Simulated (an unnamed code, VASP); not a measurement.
# Mn3AgP in two plane-wave programs

Wanted: the spread between two codes on one cell, functional and k mesh. The two relaxations start from unlike cells of this crystal (the structure described is the unnamed code's start), so only their ends are compared.

Main program and level: unnamed code; plane waves, with VASP 6.6.1 beside it; revPBE.

The structure was built from a prototype and need not be the compound's stable phase.

## 1. Set-up

The structure is cubic, space group Pm-3m (No. 221). Conventional cell: a = 4.225 Å, b = 4.225 Å, c = 4.225 Å, α = 90.00°, β = 90.00°, γ = 90.00°. Nearest to Ag lie 12 Mn at 2.99 Å. Mn has 2 P at 2.11 Å and 8 Mn at 2.99 Å and 4 Ag at 2.99 Å nearest. P has 6 Mn at 2.11 Å nearest. As first built, before any earlier steps moved the atoms or strained the cell (in the runner's words): all N replaced by P in the Pm-3m structure of Mn3AgN. Farther neighbours are not listed.

Structure file:

```cif
data_structure
_symmetry_space_group_name_H-M 'Pm-3m'
_symmetry_Int_Tables_number 221
_cell_length_a 4.2252
_cell_length_b 4.2252
_cell_length_c 4.2252
_cell_angle_alpha 90.000
_cell_angle_beta 90.000
_cell_angle_gamma 90.000
_cell_volume 75.43
loop_
_atom_site_label
_atom_site_type_symbol
_atom_site_symmetry_multiplicity
_atom_site_Wyckoff_symbol
_atom_site_fract_x
_atom_site_fract_y
_atom_site_fract_z
_atom_site_occupancy
Ag1 Ag 1 a 0.00000 0.00000 0.00000 1
Mn1 Mn 3 c 0.50000 0.50000 0.00000 1
P1 P 1 b 0.50000 0.50000 0.50000 1
```

## 2. The unnamed code: relaxation of cell and atoms, revPBE

The unnamed code runs on its default PAW (the set named soft_2) files.

The relaxed volume is the usual yardstick between codes: in a stiff, nearly cubic crystal its relative difference is about their pressure difference at one cell divided by the bulk modulus.

The input, input.yaml:

```yaml
crystal:
  lattice:
    - [4.22523744, 0.0, 0.0]
    - [0.0, 4.22523744, 0.0]
    - [0.0, 0.0, 4.22523744]
  atoms:
    - { symbol: Ag, position: [0.0, 0.0, 0.0] }
    - { symbol: Mn, position: [0.5, 0.5, 0.0], spin: 4.0 }
    - { symbol: Mn, position: [0.5, 0.0, 0.5], spin: 4.0 }
    - { symbol: Mn, position: [0.0, 0.5, 0.5], spin: 4.0 }
    - { symbol: P, position: [0.5, 0.5, 0.5] }
magnetization:
  spin_polarized: true
kpoints:
  mp_grid: { grid: [5, 5, 5] }
scf:
  occupations: { method: fermi_dirac, width: 0.05 }
hamiltonian:
  xc: revpbe
output:
  forces: true
  stress: true
  write_density: true
  write_potential: true
  elf: true
  volumetric_format: npy
relax:
  f_tol: 0.02
  max_steps: 50
  cell: {}
```

Command:

```bash
$ dft run input.yaml --threads 1 --pin off --max-ram 4096MiB --backend cpu --events-out ev --progress --plain --runs-dir out
```

Numbers of over 12 decimals in the logs are rounded to 6 here.

What it wrote:

```text
Engine: dft, aarch64-unknown-linux-gnu
Pseudopotentials: kind: paw
Pseudopotential: Ag, paw, valence charge 19, recommended cutoff 420 eV (normal), Ag.paw
Pseudopotential: Mn, paw, valence charge 15, recommended cutoff 420 eV (normal), Mn.paw
Pseudopotential: P, paw, valence charge 5, recommended cutoff 420 eV (normal), P.paw
Functional definition: revPBE
  parameter kappa = 1.245
  parameter beta = 0.066725
  exchange = pbe_x(kappa = kappa, mu = beta*pi^2/3)
  correlation = pbe_c(beta = beta)
Crystal: 5 atoms, lattice volume = 75.432 Å³
Basis set: ecut = 420 eV, 1419 PW (Γ), exchange–correlation on 60×60×60 points (8 copies of the dense FFT grid, shifted against one another)
Bands: 49, of which v1, the nominal top of the filled ones, is band 35 counted from 1 (34 counted from 0)
Symmetry: 48 space group operations
Space group: Pm-3m (ITA 221), of the structure as read, at distance tolerance 4.2e-5 Å
Magnetic group: BNS 221.92 (UNI 1594), of the structure as read, at distance tolerance 4.2e-5 Å
k-points: 10 of 125
Non-local potential: Ag, projectors of the file, l = 0: 3, l = 1: 2, l = 2: 2, l = 3: 1
Non-local potential: Mn, projectors of the file, l = 0: 3, l = 1: 2, l = 2: 3, l = 3: 1
Non-local potential: P, projectors of the file, l = 0: 2, l = 1: 2, l = 2: 2
PAW form: soft (Blöchl's): semilocal exchange-correlation on the pseudo side does not see the compensation charge
PAW frozen core: Ag, regenerated for the run's functional, and the local potential with it (the file was generated under x = pbe(κ = 0.804, μ = 0.219515), c = pbe(β = 0.066725))
PAW frozen core: Mn, regenerated for the run's functional, and the local potential with it (the file was generated under x = pbe(κ = 0.804, μ = 0.219515), c = pbe(β = 0.066725))
PAW frozen core: P, regenerated for the run's functional, and the local potential with it (the file was generated under x = pbe(κ = 0.804, μ = 0.219515), c = pbe(β = 0.066725))
PAW one-centre angular grid: Ag, 590 points (default); XC on 64 Gauss nodes
PAW one-centre angular grid: Mn, 590 points (default); XC on 64 Gauss nodes
PAW one-centre angular grid: P, 110 points (default); XC on 64 Gauss nodes
Initial density: superposition of atomic densities (chi_scale 0.1, normalization cell, long waves kept (reshape's long-wave potential 0.00 eV rms))
Starting moments: Σ|m| = 12 μB on 3 of 5 sites
Initial wavefunctions: pseudopotential atomic-orbital guess
Functional: x = revpbe(κ = 1.245, μ = 0.219515), c = pbe(β = 0.066725)
SCF iter   1: F=—  HF=-20057.381157 eV  |F-HF|=—  |Δ(HF+E_count)|=         —  Δρ=4.62e-2 (↑3.68e-2 ↓4.62e-2)  dr2=6.03e0  dr2_m=4.80e-1  M=10.309 μB ∫|m|=10.840 μB  β_m=0.30  ethr=3.10e-3  ⟨swp⟩=7.2  Hψ=3992  notcnv=0  defer=2
Mixer restart at iter 1: flushing history
preconditioner: auto → Kerker (q_TF=auto, 2.688 Å⁻¹)  [metal: Δε(μ)=0.165 eV  Ē_g=8.224 eV  σ=0.050 eV  W_gap=0.49  n_scr=26 (ndim 8)  ℏωp=26.0 eV  f_vac=0.000  D(μ)=3.42/eV (n_scr^D=26)]
spin=Collinear: Kerker preconditioning applied to the charge; magnetization (m = ρ↑ − ρ↓) channel mixes plain (no charge-response kernel on spin).
SCF iter   2: F=—  HF=-20057.665779 eV  |F-HF|=—  |Δ(HF+E_count)|=   2.85e-1  Δρ=3.26e-2 (↑2.21e-2 ↓3.26e-2)  dr2=2.45e0  dr2_m=2.99e-1  M=10.116 μB ∫|m|=10.729 μB  β_m=0.52  ethr=3.10e-3  ⟨swp⟩=2.1  Hψ=1387  notcnv=0  defer=72
preconditioner: auto → Resta (q_TF=auto, 2.688 Å⁻¹)  ε∞=10.8  [insulator: Δε(μ)=0.143 eV  Ē_g=8.294 eV  σ=0.050 eV  W_gap=0.57  n_scr=26 (ndim 8)  ℏωp=26.0 eV  f_vac=0.000  D(μ)=1.99/eV (n_scr^D=18)  ε∞_Penn≈10.8]
spin=Collinear: Resta preconditioning applied to the charge; magnetization (m = ρ↑ − ρ↓) channel mixes plain (no charge-response kernel on spin).
SCF iter   3: F=—  HF=-20059.134175 eV  |F-HF|=—  |Δ(HF+E_count)|=    1.47e0  Δρ=1.79e-2 (↑9.47e-3 ↓1.79e-2)  dr2=4.26e-1  dr2_m=1.03e-1  M=9.744 μB ∫|m|=10.446 μB  β_m=0.73  ethr=3.10e-3  ⟨swp⟩=3.0  Hψ=1452  notcnv=0  defer=77
SCF iter   4: F=—  HF=-20059.338122 eV  |F-HF|=—  |Δ(HF+E_count)|=   2.04e-1  Δρ=6.17e-3 (↑6.17e-3 ↓5.14e-3)  dr2=2.96e-2  dr2_m=1.28e-2  M=9.457 μB ∫|m|=10.160 μB  β_m=0.86  ethr=6.18e-4  ⟨swp⟩=3.1  Hψ=1695  notcnv=0  defer=76
SCF iter   5: F=—  HF=-20059.360480 eV  |F-HF|=—  |Δ(HF+E_count)|=         —  Δρ=1.73e-3 (↑1.73e-3 ↓1.04e-3)  dr2=9.38e-4  dr2_m=1.01e-3  M=9.417 μB ∫|m|=10.089 μB  β_m=0.86  ethr=4.28e-5  ⟨swp⟩=2.3  Hψ=1899  notcnv=0  defer=76
Mixer restart at iter 5: flushing history
SCF iter   6: F=—  HF=-20059.361702 eV  |F-HF|=—  |Δ(HF+E_count)|=   1.22e-3  Δρ=1.53e-3 (↑1.53e-3 ↓5.53e-4)  dr2=2.40e-3  dr2_m=2.92e-4  M=9.402 μB ∫|m|=10.071 μB  β_m=0.93  ethr=1.36e-6  ⟨swp⟩=2.6  Hψ=1823  notcnv=0  defer=76
[...]
SCF iter   4: F=—  HF=-20059.754419 eV  |F-HF|=—  |Δ(HF+E_count)|=   1.79e-6  Δρ=2.29e-5 (↑7.45e-6 ↓2.29e-5)  dr2=5.54e-7  dr2_m=1.47e-7  M=9.861 μB ∫|m|=10.732 μB  β_m=0.84  ethr=1.16e-9  ⟨swp⟩=2.0  Hψ=1124  notcnv=0
SCF iter   5: F=—  HF=-20059.754420 eV  |F-HF|=—  |Δ(HF+E_count)|=   6.98e-7  Δρ=1.67e-5 (↑1.67e-5 ↓1.12e-5)  dr2=2.44e-7  dr2_m=8.11e-8  M=9.862 μB ∫|m|=10.733 μB  β_m=0.69  ethr=8.02e-10  ⟨swp⟩=2.0  Hψ=1543  notcnv=0
[...]
SCF 6 converged in 8 iterations: F = -20059.754420 eV  dr2 = 4.14e-10
relax step   6: F+E_penalty+E_count = -20059.75441957 eV  Δ(F+E_penalty+E_count) = +1.173e-5 eV  max|allowed force component| = 1.137e-28 eV/Å  Δτ_max = 0.0000 Å  P = +0.004 GPa  Ω = 85.446 Å³  energy of the carried Pulay correction = -2.944e-5 eV  (8 SCF iters, dr2 threshold 1.23e-8 eV, accepted)
iter 1 solved again at ethr=1.41e-7 eV; its pass at ethr=3.10e-3 eV (dr2=9.72e-5 eV) is discarded
SCF iter   1: F=—  HF=-20059.754461 eV  |F-HF|=—  |Δ(HF+E_count)|=         —  Δρ=2.22e-6 (↑2.22e-6 ↓1.91e-6)  dr2=6.08e-9  dr2_m=7.88e-10  M=9.862 μB ∫|m|=10.733 μB  β_m=0.65  ethr=1.41e-7  ⟨swp⟩=4.2  Hψ=6971  notcnv=0
eigensolver tolerance schedule: the retry pair's looser diagonalisation over-reported the residual by 15987.08 of it (diagonalisation noise at 2.66 of the residual, at the tolerance the schedule requests for it); recorded, not acted on — ethr = c·dr2/N_el stays at c = 1.0e-1
spin=Collinear: Kerker preconditioning applied to the charge; magnetization (m = ρ↑ − ρ↓) channel mixes plain (no charge-response kernel on spin).
SCF iter   2: F=—  HF=-20059.754458 eV  |F-HF|=—  |Δ(HF+E_count)|=   2.84e-6  Δρ=1.11e-6 (↑1.11e-6 ↓8.56e-7)  dr2=6.71e-10  dr2_m=2.65e-10  M=9.862 μB ∫|m|=10.733 μB  β_m=0.46  ethr=8.81e-12  ⟨swp⟩=3.9  Hψ=2335  notcnv=0
SCF iter   3: F=—  HF=-20059.754458 eV  |F-HF|=—  |Δ(HF+E_count)|=  1.64e-10  Δρ=5.21e-7 (↑3.15e-7 ↓5.21e-7)  dr2=1.20e-10  dr2_m=4.25e-11  M=9.862 μB ∫|m|=10.733 μB  β_m=0.56  ethr=1.00e-12  ⟨swp⟩=2.0  Hψ=1557  notcnv=0
SCF iter   4: F=—  HF=-20059.754458 eV  |F-HF|=—  |Δ(HF+E_count)|=  4.51e-10  Δρ=1.75e-7 (↑9.36e-8 ↓1.75e-7)  dr2=2.54e-11  dr2_m=3.85e-12  M=9.862 μB ∫|m|=10.733 μB  β_m=0.63  ethr=1.00e-12  ⟨swp⟩=1.0  Hψ=980  notcnv=0
SCF iter   5: F=—  HF=-20059.754458 eV  |F-HF|=—  |Δ(HF+E_count)|=  2.11e-10  Δρ=1.48e-7 (↑6.24e-8 ↓1.48e-7)  dr2=4.02e-11  dr2_m=2.08e-12  M=9.862 μB ∫|m|=10.733 μB  β_m=0.81  ethr=1.00e-12  ⟨swp⟩=1.1  Hψ=981  notcnv=0
SCF iter   6: F=-20059.754458 eV  HF=-20059.754458 eV  |F-HF|=7.28e-12  |Δ(HF+E_count)|=  1.60e-10  Δρ=1.08e-7 (↑1.08e-7 ↓8.05e-8)  dr2=1.32e-11  dr2_m=4.15e-12  M=9.862 μB ∫|m|=10.733 μB  ethr=1.00e-12  ⟨swp⟩=5.7  Hψ=4735  notcnv=0
SCF 7 converged in 6 iterations: F = -20059.754458 eV  dr2 = 1.32e-11
  greatest PAW one-centre occupation: 1.002 electrons in one spin orbital (limit 2), on the Mn atom at site 1 (counted from 0), in its partial waves of l = 1
relax step   7: F+E_penalty+E_count = -20059.75445821 eV  Δ(F+E_penalty+E_count) = -3.864e-5 eV  max|allowed force component| = 7.489e-29 eV/Å  Δτ_max = 0.0000 Å  P = +0.003 GPa  Ω = 85.446 Å³  stress off target by 3.37e-3 GPa  SCF on the basis re-selected at this cell (its energy is not comparable with the rows above)  (6 SCF iters)
basis re-selected at this cell: Δ(F+E_penalty+E_count) = -3.864e-5 eV, ΔP = -0.000 GPa vs the last step (what re-selecting the basis moved, of the pressure what is left beyond the Pulay correction that the steps carried, after the strain that the cell walked since its last selection, with what the two solves' SCF thresholds leave and, on support functions, any second-order correction that the steps lacked; it is no m [...]
SCF converged after 6 iterations
Magnetization: 9.8616 μB (39.4308 up, 29.5692 down)
Absolute magnetization: 10.7342 μB (∫|ρ↑−ρ↓|, with the PAW one-centre terms)
Spin contamination: 0.2921 ħ² per cell (⟨S²⟩ above its minimum at these occupations)
Per-site moments (μB) at R_I (Å): [(-0.033484, 1.284714), (3.060754, 0.908430), (3.060754, 0.908430), (3.060754, 0.908430), (-0.097711, 0.908430)]
Free energy (F): -20059.754458 eV
Harris-Foulkes:  -20059.754458 eV  (|F-HF|=7.28e-12)
Internal energy: -20059.735382 eV  (E = F + TS)
E sigma→0 (E₀):  -20059.744920 eV
Entropy (-TS):   -0.019076 eV (-3.815 meV/atom)
Fermi energy:    12.352386 eV
--- Per-component energies (eV) ---
  E_band       = -1126.702849
  E_kinetic    = 1508.571818
  E_local      = -9133.045785  (includes V_loc(G=0)·N_el)
  E_nonlocal   = 853.184435
  E_hartree    = 3851.937252
  E_xc         = -584.016777
  E_vxc        = -726.340331  (∫ρ·V_xc dr)
  E_paw        = -8401.835460  (= ΣΔE_a)
  E_vpaw       = -1332.947605  (= ΣTr[D̂ρ^β])
  E_aug_tail   = 0.000311  (compensation charges beyond the density's cutoff)
  E_ewald      = -8154.321692
  E_core_change = -0.209486  (= ΣΔE_core)
  E_smearing   = -0.019076  (= −TS)
  E_closure    = -0.000000  (closes the sum)
  Σ components = -20059.754458   (vs F -20059.754458, Δ=0.00e0)
--- Forces (eV/Å), atoms counted from 1 ---
  atom   1  Ag    -0.00000000     0.00000000     0.00000000
  atom   2  Mn    -0.00000000    -0.00000000     0.00000000
  atom   3  Mn    -0.00000000    -0.00000000    -0.00000000
  atom   4  Mn     0.00000000     0.00000000     0.00000000
  atom   5  P     -0.00000000    -0.00000000    -0.00000000
  max |Σ_I F_I| component: 2.15e-28 eV/Å
--- Stress (GPa, compression-positive) ---
        0.003374       0.000000      -0.000000
        0.000000       0.003374       0.000000
       -0.000000       0.000000       0.003374
  P = ⅓ Tr σ = 0.0034 GPa (0.034 kbar)
--- Band table (eV; the first three rows and the last of 20) ---
  k-point 0 ↑: bands = [... 31 lower, 10.2534, 10.2534, 10.7908, 10.7908, 10.7908, 10.9695, 11.1660, 11.1660, ... 10 higher]
  k-point 1 ↑: bands = [... 31 lower, 10.2405, 10.5815, 10.6974, 10.6974, 10.7781, 10.8765, 11.1662, 11.4380, ... 10 higher]
  k-point 2 ↑: bands = [... 31 lower, 10.2689, 10.3135, 10.5308, 10.5308, 10.6485, 10.7585, 11.1665, 11.9772, ... 10 higher]
  k-point 9 ↓: bands = [... 31 lower, 13.0563, 13.1303, 13.1303, 13.1763, 14.1417, 14.1417, 14.5404, 14.6492, ... 10 higher]
--- Relaxed structure (5 steps of the walk, 5 accepted, 2 SCFs on fresh bases) ---
  F+E_penalty+E_count = -20059.75445821 eV   max|allowed force component| = 7.489e-29 eV/Å   (the final SCF, on the basis selected at the relaxed cell)
  cell:  # Å, volume = 85.4461 Å³
    - [4.404509, 0, 0]
    - [0, 4.404509, 0]
    - [0, 0, 4.404509]
  atoms:
    - { symbol: Ag, position: [0, 0, 0] }
    - { symbol: Mn, position: [0.500000, 0.500000, 0] }
    - { symbol: Mn, position: [0.500000, 0, 0.500000] }
    - { symbol: Mn, position: [0, 0.500000, 0.500000] }
    - { symbol: P, position: [0.500000, 0.500000, 0.500000] }
```

It took 51 s on 1 thread of Arm Neoverse V1, shared host; peak memory 0.41 GiB.

The column dr2 measures how far the density is from self-consistency, as an energy; F and HF (Harris–Foulkes) agree once it is small.

(Continued in part 2 of 2.)

[Lines on the potential files, build, host, timing and source positions are cut from VASP's logs without a mark.]

[Logs are printed without paths, hosts, clocks, repeated set-up lines and the standing remarks that a program may print on its own settings, such as how far it seeks lower states.]

[Hosts, paths, dates, database ids (printed as entryN), source tags and the programs' standing remarks are cut or masked in the printed files.]

[VASP runs that did not converge can be left out without a line of their own.]
